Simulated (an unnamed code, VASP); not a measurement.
# Cross-check of Mg2Ge between VASP and the unnamed code

Aim: how closely do two programs agree when they are given the same cell, functional and k mesh? The cell is taken from a series of runs on this material, whose earlier steps may have relaxed, scaled, displaced or heated it; both programs get it as it stands.

Main program and level: unnamed code; plane waves, with VASP 6.6.1 beside it; PBE.

## (1) Set-up

Symmetry: Fm-3m, No. 225, cubic system. Conventional cell: a = 6.314 Å, b = 6.314 Å, c = 6.314 Å, α = 90.00°, β = 90.00°, γ = 90.00°. Nearest to Ge lie 8 Mg at 2.73 Å. Mg has 4 Ge at 2.73 Å nearest. Farther neighbours are not listed.

## (2) the unnamed code: single point, PBE

The unnamed code runs on its default PAW (the set named soft_2) files.

A single point takes one fixed geometry, so differences don't come from the geometry; what else differs is listed under the comparison.

input.yaml

```yaml
crystal:
  lattice:
    - [0.0, 3.1567856763, 3.1567856763]
    - [3.1567856763, 0.0, 3.1567856763]
    - [3.1567856763, 3.1567856763, 0.0]
  atoms:
    - { symbol: Ge, position: [0.0, 0.0, 0.0] }
    - { symbol: Mg, position: [0.75, 0.75, 0.75] }
    - { symbol: Mg, position: [0.25, 0.25, 0.25] }
kpoints:
  mp_grid: { grid: [8, 8, 8] }
scf:
  occupations: { method: fermi_dirac, width: 0.05 }
hamiltonian:
  xc: pbe
  pseudopotentials: { kind: paw }
output:
  optics:
    e_range: [0, 20]
    de: 0.05
    sigma: 0.1
    drude_damping: 0.05
    nscf_kmesh: { grid: [10, 10, 10] }
    bands: { spectra_wanted_up_to: 20 }
```

Launch:

```sh
$ dft run input.yaml --threads 4 --pin off --max-ram 8192MiB --backend cpu --events-out ev --progress --plain --runs-dir out
```

Numbers of over 12 decimals in the logs are rounded to 6 here.

Output:

```text
Engine: dft, x86_64-unknown-linux-gnu
Pseudopotentials: kind: paw
Pseudopotential: Ge, paw, valence charge 14, recommended cutoff 420 eV (normal), Ge.paw
Pseudopotential: Mg, paw, valence charge 10, recommended cutoff 420 eV (normal), Mg.paw
Functional definition: PBE
  parameter kappa = 0.804
  parameter beta = 0.066725
  exchange = pbe_x(kappa = kappa, mu = beta*pi^2/3)
  correlation = pbe_c(beta = beta)
Crystal: 3 atoms, lattice volume = 62.917 Å³
Basis set: ecut = 420 eV, 1243 PW (Γ)
Bands: 21, of which v1, the nominal top of the filled ones, is band 17 counted from 1 (16 counted from 0)
Symmetry: 48 space group operations
Space group: Fm-3m (ITA 225), of the structure as read, at distance tolerance 4.0e-5 Å
k-points: 29 of 512
Non-local potential: Ge, projectors of the file, l = 0: 2, l = 1: 2, l = 2: 3, l = 3: 1
Non-local potential: Mg, projectors of the file, l = 0: 3, l = 1: 2, l = 2: 1
PAW form: soft (Blöchl's): semilocal exchange-correlation on the pseudo side does not see the compensation charge
PAW one-centre angular grid: Ge, 590 points (default); XC on 64 Gauss nodes
PAW one-centre angular grid: Mg, 110 points (default); XC on 64 Gauss nodes
Initial density: superposition of atomic densities (neutral atoms: chi_scale 0, normalization atom), corrected by the library's trained network
Initial wavefunctions: pseudopotential atomic-orbital guess
Functional: x = pbe(κ = 0.804, μ = 0.219515), c = pbe(β = 0.066725)
SCF iter   1: F=—  HF=-8143.394996 eV  |F-HF|=—  |Δ(HF+E_count)|=         —  Δρ=4.72e-3  dr2=3.55e-2  ethr=1.77e-3  ⟨swp⟩=6.0  Hψ=2688  notcnv=0
preconditioner: auto → none  [insulator: Δε(μ)=0.357 eV  Ē_g=7.518 eV  σ=0.050 eV  W_gap=0.51  n_scr=14 (ndim 8)  ℏωp=13.2 eV  f_vac=0.036  D(μ)=0.16/eV (n_scr^D=0)  ε∞_Penn≈4.1]
SCF iter   2: F=—  HF=-8143.384895 eV  |F-HF|=—  |Δ(HF+E_count)|=   1.01e-2  Δρ=1.39e-3  dr2=1.16e-3  ethr=1.05e-4  ⟨swp⟩=2.0  Hψ=1063  notcnv=0
SCF iter   3: F=—  HF=-8143.384789 eV  |F-HF|=—  |Δ(HF+E_count)|=   1.06e-4  Δρ=7.91e-4  dr2=3.03e-4  ethr=3.42e-6  ⟨swp⟩=2.1  Hψ=892  notcnv=0
SCF iter   4: F=—  HF=-8143.384850 eV  |F-HF|=—  |Δ(HF+E_count)|=   6.10e-5  Δρ=1.97e-4  dr2=2.31e-5  ethr=8.90e-7  ⟨swp⟩=2.0  Hψ=871  notcnv=0
SCF iter   5: F=—  HF=-8143.384858 eV  |F-HF|=—  |Δ(HF+E_count)|=   8.00e-6  Δρ=1.74e-5  dr2=1.24e-7  ethr=6.78e-8  ⟨swp⟩=2.0  Hψ=873  notcnv=0
SCF iter   6: F=—  HF=-8143.384858 eV  |F-HF|=—  |Δ(HF+E_count)|=   3.96e-7  Δρ=4.61e-6  dr2=8.36e-9  ethr=3.66e-10  ⟨swp⟩=2.0  Hψ=875  notcnv=0
SCF iter   7: F=—  HF=-8143.384858 eV  |F-HF|=—  |Δ(HF+E_count)|=   1.79e-8  Δρ=4.25e-7  dr2=5.61e-11  ethr=2.46e-11  ⟨swp⟩=2.0  Hψ=879  notcnv=0
SCF iter   8: F=-8143.384858 eV  HF=-8143.384858 eV  |F-HF|=0.00e0  |Δ(HF+E_count)|=  7.64e-11  Δρ=4.88e-8  dr2=6.68e-13  ethr=1.00e-12  ⟨swp⟩=3.0  Hψ=1639  notcnv=0
SCF 1 converged in 8 iterations: F = -8143.384858 eV  dr2 = 6.68e-13
  greatest PAW one-centre occupation: 1.000 electrons in one spin orbital (limit 2), on the Mg atom at site 2 (counted from 0), in its partial waves of l = 0
NSCF: frozen V_eff on 47 k-points
output.optics: what the bands over the 54 summed would add to eps1, eps2 and the energy-loss function is held between a lower and an upper bound (6 Lanczos steps). eps1, eps2 and their loss function (loss_summed_bands) are given on every row as the summed bands alone make them. Along an axis, on a row where the two bounds hold the loss function to about 1 % of the greater of itself and 0.5 % of |1/eps|, its cell (loss_completed) is given, with the completed eps1 and eps2 that it is formed of (a cell that is left empty reads nan in the table and null in the record). The two bounds hold it so along every axis on all 400 rows up to 20.000 eV. [rest of the remark cut]
SCF converged after 8 iterations
Free energy (F): -8143.384858 eV
Harris-Foulkes:  -8143.384858 eV  (|F-HF|=0.00e0)
Internal energy: -8143.383829 eV  (E = F + TS)
E sigma→0 (E₀):  -8143.384343 eV
Entropy (-TS):   -0.001030 eV (-0.343 meV/atom)
Fermi energy:    7.292150 eV
--- Per-component energies (eV) ---
  E_band       = -840.579562
  E_kinetic    = 264.336651
  E_local      = -5689.354276  (includes V_loc(G=0)·N_el)
  E_nonlocal   = 609.421827
  E_hartree    = 2242.452357
  E_xc         = -134.389260
  E_vxc        = -140.608947  (∫ρ·V_xc dr)
  E_paw        = -2604.721646  (= ΣΔE_a)
  E_vpaw       = -369.279853  (= ΣTr[D̂ρ^β])
  E_aug_tail   = 0.000296  (compensation charges beyond the density's cutoff)
  E_ewald      = -2831.129777
  E_smearing   = -0.001030  (= −TS)
  E_closure    = 0.000000  (closes the sum)
  Σ components = -8143.384858   (vs F -8143.384858, Δ=0.00e0)
--- Band table (eV; the first three rows and the last of 29) ---
  k-point 0: bands = [... 13 lower, -2.6729, 7.2157, 7.2157, 7.2157, 8.4499, 10.1140, 10.1140, 10.1140]
  k-point 1: bands = [... 13 lower, -2.5380, 5.8768, 7.0569, 7.0569, 9.0178, 10.3958, 10.3958, 10.6368]
  k-point 2: bands = [... 13 lower, -2.1598, 4.1797, 6.7660, 6.7660, 8.7651, 10.5408, 10.5408, 12.1546]
  k-point 28: bands = [... 13 lower, -0.8606, 3.4808, 3.4808, 4.4455, 10.0155, 11.0565, 11.1211, 11.1211]
```

The job ended after 17 s (4 threads of Intel Xeon 6975P-C (Granite Rapids), shared host; peak memory 1 GiB).

## (3) VASP: single point, PBE

The same cell, functional, mesh and smearing now go to VASP, with its own data sets.

Lines of VASP's logs that name or quote its potential files are left out.

INCAR

```
SYSTEM = Mg2Ge
PREC = Accurate
ENCUT = 520
EDIFF = 1E-06
NELM = 120
ISMEAR = -1
SIGMA = 0.05
LREAL = .FALSE.
ALGO = Normal
GGA = PE
NBANDS = 15
LORBIT = 11
LWAVE = .FALSE.
LCHARG = .FALSE.
ISIF = 2
LASPH = .TRUE.
GGA_COMPAT = .FALSE.
EFERMI = MIDGAP
KPAR = 2
```

POSCAR

```
Mg2Ge
1.0
    0.0000000000      3.1567856763      3.1567856763
    3.1567856763      0.0000000000      3.1567856763
    3.1567856763      3.1567856763      0.0000000000
Ge Mg
1 2
Direct
    0.0000000000      0.0000000000      0.0000000000
    0.7500000000      0.7500000000      0.7500000000
    0.2500000000      0.2500000000      0.2500000000
```

KPOINTS

```
Automatic mesh
0
Gamma
8 8 8
0 0 0
```

PAW data sets: Ge_d and Mg (PBE family, release 64).

Launch:

```sh
$ mpirun -np 2 vasp_std
```

Output:

```text
[banner, memory and clock lines left out]
running    2 mpi-ranks, on    1 nodes
 distrk:  each k-point on    1 cores,    2 groups
 distr:  one band on    1 cores,    1 groups

 POSCAR found type information on POSCAR GeMg
 POSCAR found :  2 types and       3 ions
 LDA part: xc-table for (Slater+PW92), standard interpolation
 POSCAR, INCAR and KPOINTS ok, starting setup
 FFT: planning ... GRIDC
 FFT: planning ... GRID_SOFT
 FFT: planning ... GRID
 WAVECAR not read
 entering main loop
       N       E                     dE             d eps       ncg     rms          rms(c)
DAV:   1     0.815651416511E+02    0.81565E+02   -0.88101E+03   919   0.206E+03
DAV:   2     0.175732893966E+01   -0.79808E+02   -0.76885E+02   940   0.415E+02
DAV:   3    -0.852144137887E+01   -0.10279E+02   -0.10244E+02  1087   0.915E+01
DAV:   4    -0.880463661721E+01   -0.28320E+00   -0.28316E+00  1031   0.157E+01
DAV:   5    -0.881083462889E+01   -0.61980E-02   -0.61979E-02  1134   0.250E+00    0.331E+00
DAV:   6    -0.841547764457E+01    0.39536E+00   -0.45970E-01  1073   0.371E+00    0.174E+00
DAV:   7    -0.833269229769E+01    0.82785E-01   -0.26000E-01  1052   0.328E+00    0.538E-01
DAV:   8    -0.833357121118E+01   -0.87891E-03   -0.19318E-02  1094   0.212E+00    0.126E-01
DAV:   9    -0.833342755318E+01    0.14366E-03   -0.15853E-03  1178   0.682E-01    0.315E-02
DAV:  10    -0.833343900215E+01   -0.11449E-04   -0.11637E-04   933   0.745E-02    0.111E-02
DAV:  11    -0.833344421158E+01   -0.52094E-05   -0.17107E-05   975   0.426E-02    0.560E-03
DAV:  12    -0.833344410419E+01    0.10739E-06   -0.33551E-06  1122   0.195E-02
   1 F= -.83334441E+01 E0= -.83329243E+01  d E =-.103962E-02
```

From OUTCAR (step 3):

```text
ion  position               nearest neighbor table
   1  0.000  0.000  0.000-   2 2.73   2 2.73   2 2.73   2 2.73   3 2.73   3 2.73   3 2.73   3 2.73

  LATTYP: Found a face centered cubic cell.
 ALAT       =     6.3135713526

 Subroutine GETGRP returns: Found 48 space group operations
 (whereof 48 operations were pure point group operations)

The static configuration has the point symmetry O_h .

 Found     29 irreducible k-points:

   k-points           NKPTS =     29   k-points in BZ     NKDIM =     29   number of bands    NBANDS=     15

   dimension x,y,z NGX =    36 NGY =   36 NGZ =   36
   dimension x,y,z NGXF=    72 NGYF=   72 NGZF=   72

   ENCUT  =  520.0 eV  38.22 Ry    6.18 a.u.   8.30  8.30  8.30*2*pi/ulx,y,z

   NELECT =      18.0000    total number of electrons

 k-points in reciprocal lattice and weights: Automatic mesh
   0.00000000  0.00000000  0.00000000       0.002
   0.12500000  0.00000000  0.00000000       0.016
   0.25000000  0.00000000  0.00000000       0.016
   0.37500000  0.00000000  0.00000000       0.016
   0.50000000  0.00000000  0.00000000       0.008
   0.12500000  0.12500000  0.00000000       0.012
   0.25000000  0.12500000  0.00000000       0.047
   0.37500000  0.12500000  0.00000000       0.047
   0.50000000  0.12500000  0.00000000       0.047
[...]
-0.37500000  0.50000000  0.12500000       0.023
  -0.25000000  0.50000000  0.25000000       0.012

 average (electrostatic) potential at core
       1 -74.5682       2 -38.1570       3 -38.1570

 E-fermi :   3.8028

 k-point     1 :       0.0000    0.0000    0.0000
  band No.  band energies     occupation
    ...
      5     -19.9335      2.00000
      6      -6.1628      2.00000
      7       3.7277      1.63580
      8       3.7277      1.63580
      9       3.7277      1.63579
     10       4.9580      0.00000
     11       6.6219      0.00000
     12       6.6219      0.00000
     13       6.6219      0.00000
     14       9.8987      0.00000
    ...

 k-point     2 :       0.1250    0.0000    0.0000
  band No.  band energies     occupation
    ...
      5     -19.9335      2.00000
      6      -6.0286      2.00000
      7       2.3861      2.00000
      8       3.5681      1.98188
      9       3.5681      1.98188
     10       5.5255      0.00000
     11       6.9044      0.00000
     12       6.9044      0.00000
     13       7.1471      0.00000
     14       9.0996      0.00000
    ...

 k-point     3 :       0.2500    0.0000    0.0000
  band No.  band energies     occupation
    ...
      5     -19.9334      2.00000
      6      -5.6520      2.00000
      7       0.6866      2.00000
      8       3.2760      1.99995
      9       3.2760      1.99995
     10       5.2721      0.00000
     11       7.0505      0.00000
     12       7.0505      0.00000
     13       8.6673      0.00000
     14       9.0816      0.00000
    ...

  Total        1.0364141      1.0364141      1.0364141      0.0000000      0.0000000     -0.0000000
  in kB       26.3923842     26.3923842     26.3923842      0.0000000      0.0000000     -0.0000000
  external PRESSURE =      26.3923842 kB  Pullay stress =       0.0000000 kB

  energy-cutoff  :      520.00
  volume of cell :       62.92
      direct lattice vectors                 reciprocal lattice vectors
     0.000000000  3.156785676  3.156785676    -0.158388960  0.158388960  0.158388960
     3.156785676  0.000000000  3.156785676     0.158388960 -0.158388960  0.158388960
     3.156785676  3.156785676  0.000000000     0.158388960  0.158388960 -0.158388960

 POSITION                                       TOTAL-FORCE (eV/Angst)
 -----------------------------------------------------------------------------------
      0.00000      0.00000      0.00000        -0.000000      0.000000      0.000000
      4.73518      4.73518      4.73518         0.000000      0.000000     -0.000000
      1.57839      1.57839      1.57839        -0.000000     -0.000000      0.000000
 -----------------------------------------------------------------------------------
    total drift:                               -0.000000      0.000000      0.000000

  FREE ENERGIE OF THE ION-ELECTRON SYSTEM (eV)
  ---------------------------------------------------
  free  energy   TOTEN  =        -8.3334441042 eV

  energy  without entropy=       -8.3324044827  energy(sigma->0) =       -8.33292429

 total charge
# of ion       s       p       d       tot
------------------------------------------
    1        1.115   1.401   9.963  12.478
    2        0.184   0.145   0.025   0.354
    3        0.184   0.145   0.025   0.354
--------------------------------------------------
tot          1.482   1.690  10.013  13.185

[... 3 further parts left out ...]
```

The run ends at a pressure of 2.64 GPa.

## (4) Comparison

Known differences besides the potentials themselves: the data sets hold 34 valence electrons in the unnamed code (on its default PAW (the set named soft_2) files) and 18 in VASP; the cutoff is 420 eV in the unnamed code and 520 eV in VASP. Total energies have different zeros and are not compared.

Compared:

```
              quantity  unnamed  VASP  difference
gap on the k mesh (eV)   0.119  0.116      +0.003
```

A gap on the mesh is an upper bound, since the band edges may lie between its points.

## (5) Summary of results

```json
{
 "difference in gap on the k mesh (single point, PBE)": "0.0026 eV"
}
```

In words: The difference in gap on the k mesh is 0.0026 eV (single point, PBE), within the 0.08 eV picked in this series as the mark of a large difference. The data sets hold unlike numbers of valence electrons (34 in the unnamed code and 18 in VASP), so part of the differences may come from the potentials. 1 further pair of this series is not shown here. Such differences can come from data sets, numerical settings and the points named under the comparisons, not from the functional's error against experiment.

[Lines on the potential files, build, host, timing and source positions are cut from VASP's logs without a mark.]

[Logs are printed without paths, hosts, clocks, repeated set-up lines and the standing remarks that a program may print on its own settings, such as how far it seeks lower states.]

[Hosts, paths, dates, database ids (printed as entryN), source tags and the programs' standing remarks are cut or masked in the printed files.]

[VASP runs that did not converge can be left out without a line of their own.]
